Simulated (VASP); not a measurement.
# LaHg2 (P-3m1) in VASP: a series of runs, part 2 of 2

VASP 6.6.1. The steps go on from the part before.

### 3 Electric field gradients, PBEsol (24.88 Å³/atom)

Input file INCAR:

```
SYSTEM = LaHg2
PREC = Accurate ; ENCUT = 520
EDIFF = 1E-8 ; ISMEAR = -1
SIGMA = 0.03 ; LREAL = .False.
LASPH = .True. ; NELM = 100
ALGO = Normal ; ISIF = 2
LWAVE = .False. ; LCHARG = .False.
GGA = PS ; LEFG = .True.
NBANDS = 24
```

Input file KPOINTS:

```
regular mesh
0
Gamma
  10 10 11
  0 0 0
```

Input file POSCAR:

```
LaHg2
1.0
    4.8929664630      0.0000000000      0.0000000000
   -2.4464832314      4.2374332567      0.0000000000
    0.0000000000      0.0000000000      3.6006696285
La Hg
1 2
Direct
    0.0000000000      0.0000000000      0.0000000000
    0.3333333333      0.6666666667      0.4500000000
    0.6666666667      0.3333333333      0.5500000000
```

Potentials or basis: VASP PAW PBE potentials, release 64 (La, Hg).

Run with:

```console
$ cat potpaw_PBE.64/La/POTCAR potpaw_PBE.64/Hg/POTCAR > POTCAR
$ mpirun -np 1 vasp_std > vasp.out
```

OUTCAR:

```text
SYSTEM = LaHg2
   PREC = Accurate
   ENCUT = 520
   EDIFF = 1E-8
   ISMEAR = -1
   LREAL = .False.
   LASPH = .True.
   NELM = 100
   ISIF = 2
   GGA = PS

 ion  position               nearest neighbor table
   1  0.000  0.000  0.000-   2 3.26   3 3.26   2 3.26   3 3.26   3 3.26   2 3.26   3 3.45   2 3.45
                             2 3.45   3 3.45   3 3.45   2 3.45
   2  0.333  0.667  0.450-   3 2.85   3 2.85   3 2.85   1 3.26   1 3.26   1 3.26   1 3.45   1 3.45
                             1 3.45
   3  0.667  0.333  0.550-   2 2.85   2 2.85   2 2.85   1 3.26   1 3.26   1 3.26   1 3.45   1 3.45
                             1 3.45

  LATTYP: Found a hexagonal cell.
 ALAT       =     4.8929664630
 C/A-ratio  =     0.7358868400

  Lattice vectors:

 A1 = (   4.8929664630,   0.0000000000,   0.0000000000)
 A2 = (  -2.4464832314,   4.2374332567,   0.0000000000)
 A3 = (   0.0000000000,   0.0000000000,   3.6006696285)

Analysis of symmetry for initial positions (statically):
=====================================================================
[... 849 lines left out ...]
 POSITION                                       TOTAL-FORCE (eV/Angst)
 -----------------------------------------------------------------------------------
      0.00000      0.00000      0.00000         0.000000      0.000000      0.000000
     -0.00000      2.82496      1.62030        -0.000000      0.000000      0.298839
      2.44648      1.41248      1.98037         0.000000      0.000000     -0.298839
 -----------------------------------------------------------------------------------
    total drift:                                0.000000      0.000000     -0.000000

  FREE ENERGIE OF THE ION-ELECTRON SYSTEM (eV)
  ---------------------------------------------------
  free  energy   TOTEN  =        -8.1553329553 eV

  energy  without entropy=       -8.1481641599  energy(sigma->0) =       -8.15174856

 Electric field gradients (V/A^2)
---------------------------------------------------------------------
 ion       V_xx      V_yy      V_zz      V_xy      V_xz      V_yz
---------------------------------------------------------------------
   1     -47.482   -47.482    94.964     0.000     0.000    -0.000
   2    -145.111  -145.111   290.222     0.000    -0.000     0.000
   3    -145.111  -145.111   290.222     0.000    -0.000     0.000
---------------------------------------------------------------------

 Electric field gradients after diagonalization (V/A^2)
 (convention: |V_zz| > |V_xx| > |V_yy|)
----------------------------------------------------------------------
 ion       V_xx      V_yy      V_zz     asymmetry (V_yy - V_xx)/ V_zz
----------------------------------------------------------------------
   1     -47.482   -47.482    94.964       0.000
   2    -145.111  -145.111   290.222       0.000
   3    -145.111  -145.111   290.222       0.000
----------------------------------------------------------------------

           NMR quadrupolar parameters

 Cq : quadrupolar parameter    Cq=e*Q*V_zz/h
 eta: asymmetry parameters     (V_yy - V_xx)/ V_zz
 Q  : nuclear electric quadrupole moment in mb (millibarn)
----------------------------------------------------------------------
 ion       Cq(MHz)       eta       Q (mb)
----------------------------------------------------------------------
   1       0.230       0.000       1.000
   2       0.702       0.000       1.000
   3       0.702       0.000       1.000
----------------------------------------------------------------------
```

OSZICAR:

```text
N       E                     dE             d eps       ncg     rms          rms(c)
DAV:   1     0.306699878311E+03    0.30670E+03   -0.14690E+04  6336   0.208E+03
DAV:   2     0.351147016036E+02   -0.27159E+03   -0.23867E+03  6952   0.335E+02
DAV:   3    -0.600933180313E+01   -0.41124E+02   -0.39669E+02  8088   0.137E+02
DAV:   4    -0.926963389621E+01   -0.32603E+01   -0.30077E+01 10360   0.332E+01
[... 10 lines left out ...]
DAV:  15    -0.815533299431E+01   -0.34526E-06   -0.94067E-06  9776   0.230E-02    0.222E-03
DAV:  16    -0.815533303939E+01   -0.45074E-07   -0.10055E-06  9392   0.534E-03    0.841E-04
DAV:  17    -0.815533300640E+01    0.32986E-07   -0.56398E-08  8592   0.162E-03    0.675E-04
DAV:  18    -0.815533296015E+01    0.46251E-07   -0.57436E-08  7832   0.153E-03    0.126E-04
DAV:  19    -0.815533295528E+01    0.48735E-08   -0.19591E-09  4792   0.417E-04
   1 F= -.81553330E+01 E0= -.81517486E+01  d E =-.716880E-02
```

stdout:

```text
POSCAR found type information on POSCAR LaHg
 POSCAR found :  2 types and       3 ions
 scaLAPACK will be used
 -----------------------------------------------------------------------------
|                                                                             |
|                                                                             |
|     You enforced a specific xc type in the INCAR file but a different       |
|     I HOPE YOU KNOW WHAT YOU ARE DOING!                                     |
|                                                                             |
 -----------------------------------------------------------------------------

 LDA part: xc-table for (Slater+PW92), standard interpolation
 POSCAR, INCAR and KPOINTS ok, starting setup
 FFT: planning ... GRIDC
 FFT: planning ... GRID_SOFT
 FFT: planning ... GRID
 WAVECAR not read
 entering main loop
ion   1

ion   2

ion   3
```

Run time: 3.5 min. Hardware: 1 thread of Intel Xeon Platinum 8488C (Sapphire Rapids), shared host; peak memory 0.36 GiB.

Results:

```
Free energy                             : -8.1553 eV
Pressure                                : 2.4 GPa
Largest force                           : 0.299 eV/Å
Band gap on the k mesh                  : zero (an odd number of electrons rules out a gap without spin polarisation)
Largest electric field gradient by atom : La +95.0; Hg +290.2 V/Å²
```

Forces on the atoms (eV/Å):
```
La   0.000  0.000  0.000
Hg   0.000  0.000  0.299
Hg   0.000  0.000 -0.299
```

Electric field gradients, principal values (V/Å²):
| atom | least | middle | greatest (by size) |
| --- | --- | --- | --- |
| 1 La | -47.482 | -47.482 | 94.964 |
| 2 Hg | -145.111 | -145.111 | 290.222 |
| 3 Hg | -145.111 | -145.111 | 290.222 |

Caveat: without QUAD_EFG the Cq values of the log hold for a quadrupole moment of 1 mb, not for the nuclei; the PAW data sets were made with another functional, which shifts forces and pressure a little; spin-orbit coupling is left out, which moves the levels of the heavy elements.

### 4 Electric field gradients, PBEsol (25.66 Å³/atom)

This run uses another cell than the first one, of 25.66 Å³/atom.

Input file INCAR:

```
SYSTEM = LaHg2
  PREC = Accurate
  ENCUT = 520
  EDIFF = 1E-8
  ISMEAR = -1
  SIGMA = 0.03
  LREAL = .FALSE.
  LASPH = .TRUE.
  NELM = 60
  ALGO = Normal
  ISIF = 2
  LWAVE = .FALSE.
  LCHARG = .FALSE.
  GGA = PS
  LEFG = .TRUE.
  NBANDS = 24
```

Input file KPOINTS:

```
Automatic mesh
0
G
  10 10 11
  0 0 0
```

Input file POSCAR:

```
LaHg2
1.0
    4.9434129724      0.0000000000      0.0000000000
   -2.4717064862      4.2811212154      0.0000000000
    0.0000000000      0.0000000000      3.6377925510
La Hg
1 2
Direct
    0.0000000000      0.0000000000      0.0000000000
    0.3333333333      0.6666666667      0.4500000000
    0.6666666667      0.3333333333      0.5500000000
```

Potentials or basis: VASP PAW PBE potentials, release 64 (La, Hg).

Run with:

```console
$ cat potpaw_PBE.64/La/POTCAR potpaw_PBE.64/Hg/POTCAR > POTCAR
$ mpirun -np 1 vasp_std > vasp.out
```

OUTCAR:

```text
SYSTEM = LaHg2
   PREC = Accurate
   ENCUT = 520
   EDIFF = 1E-8
   ISMEAR = -1
   LREAL = .FALSE.
   LASPH = .TRUE.
   NELM = 60
   ISIF = 2
   GGA = PS

 ion  position               nearest neighbor table
   1  0.000  0.000  0.000-   2 3.29   3 3.29   2 3.29   3 3.29   3 3.29   2 3.29   3 3.49   2 3.49
                             2 3.49   3 3.49   3 3.49   2 3.49
   2  0.333  0.667  0.450-   3 2.88   3 2.88   3 2.88   1 3.29   1 3.29   1 3.29   1 3.49   1 3.49
                             1 3.49
   3  0.667  0.333  0.550-   2 2.88   2 2.88   2 2.88   1 3.29   1 3.29   1 3.29   1 3.49   1 3.49
                             1 3.49

  LATTYP: Found a hexagonal cell.
 ALAT       =     4.9434129724
 C/A-ratio  =     0.7358868400

  Lattice vectors:

 A1 = (   4.9434129724,   0.0000000000,   0.0000000000)
 A2 = (  -2.4717064862,   4.2811212154,   0.0000000000)
 A3 = (   0.0000000000,   0.0000000000,   3.6377925510)

Analysis of symmetry for initial positions (statically):
=====================================================================
[... 850 lines left out ...]
 POSITION                                       TOTAL-FORCE (eV/Angst)
 -----------------------------------------------------------------------------------
      0.00000      0.00000      0.00000         0.000000      0.000000      0.000000
     -0.00000      2.85408      1.63701        -0.000000      0.000000      0.282774
      2.47171      1.42704      2.00079         0.000000     -0.000000     -0.282774
 -----------------------------------------------------------------------------------
    total drift:                                0.000000     -0.000000      0.000000

  FREE ENERGIE OF THE ION-ELECTRON SYSTEM (eV)
  ---------------------------------------------------
  free  energy   TOTEN  =        -8.1742064940 eV

  energy  without entropy=       -8.1668657237  energy(sigma->0) =       -8.17053611

 Electric field gradients (V/A^2)
---------------------------------------------------------------------
 ion       V_xx      V_yy      V_zz      V_xy      V_xz      V_yz
---------------------------------------------------------------------
   1     -41.644   -41.644    83.288     0.000     0.000    -0.000
   2    -138.455  -138.454   276.909     0.000     0.000    -0.000
   3    -138.455  -138.454   276.909     0.000     0.000    -0.000
---------------------------------------------------------------------

 Electric field gradients after diagonalization (V/A^2)
 (convention: |V_zz| > |V_xx| > |V_yy|)
----------------------------------------------------------------------
 ion       V_xx      V_yy      V_zz     asymmetry (V_yy - V_xx)/ V_zz
----------------------------------------------------------------------
   1     -41.644   -41.643    83.288       0.000
   2    -138.455  -138.454   276.909       0.000
   3    -138.455  -138.454   276.909       0.000
----------------------------------------------------------------------

           NMR quadrupolar parameters

 Cq : quadrupolar parameter    Cq=e*Q*V_zz/h
 eta: asymmetry parameters     (V_yy - V_xx)/ V_zz
 Q  : nuclear electric quadrupole moment in mb (millibarn)
----------------------------------------------------------------------
 ion       Cq(MHz)       eta       Q (mb)
----------------------------------------------------------------------
   1       0.201       0.000       1.000
   2       0.670       0.000       1.000
   3       0.670       0.000       1.000
----------------------------------------------------------------------
```

stdout:

```text
POSCAR found type information on POSCAR LaHg
 POSCAR found :  2 types and       3 ions
 scaLAPACK will be used
 -----------------------------------------------------------------------------
|                                                                             |
|                                                                             |
|     You enforced a specific xc type in the INCAR file but a different       |
|     I HOPE YOU KNOW WHAT YOU ARE DOING!                                     |
|                                                                             |
 -----------------------------------------------------------------------------

 LDA part: xc-table for (Slater+PW92), standard interpolation
 POSCAR, INCAR and KPOINTS ok, starting setup
 FFT: planning ... GRIDC
 FFT: planning ... GRID_SOFT
 FFT: planning ... GRID
 WAVECAR not read
 entering main loop
ion   1

ion   2

ion   3
```

Wall time 4 min (1 thread of Intel Xeon Platinum 8488C (Sapphire Rapids), shared host); peak memory 0.38 GiB.

What came out:

```
Free energy                             : -8.1742 eV
Pressure                                : 0.1 GPa
Largest force                           : 0.283 eV/Å
Band gap on the k mesh                  : zero (an odd number of electrons rules out a gap without spin polarisation)
Largest electric field gradient by atom : La +83.3; Hg +276.9 V/Å²
```

Forces in eV/Å, atoms in the order of the input:
```
La   0.000  0.000  0.000
Hg   0.000  0.000  0.283
Hg   0.000  0.000 -0.283
```

Stress tensor (GPa, compression positive):
```
 0.73  0.00  0.00
 0.00  0.73  0.00
 0.00  0.00 -1.11
```

Electric field gradients, principal values (V/Å²):
| atom | least | middle | greatest (by size) |
| --- | --- | --- | --- |
| 1 La | -41.643 | -41.644 | 83.288 |
| 2 Hg | -138.454 | -138.455 | 276.909 |
| 3 Hg | -138.454 | -138.455 | 276.909 |

Caveat: without QUAD_EFG the Cq values of the log hold for a quadrupole moment of 1 mb, not for the nuclei; the PAW data sets were made with another functional, which shifts forces and pressure a little; spin-orbit coupling is left out, which moves the levels of the heavy elements.
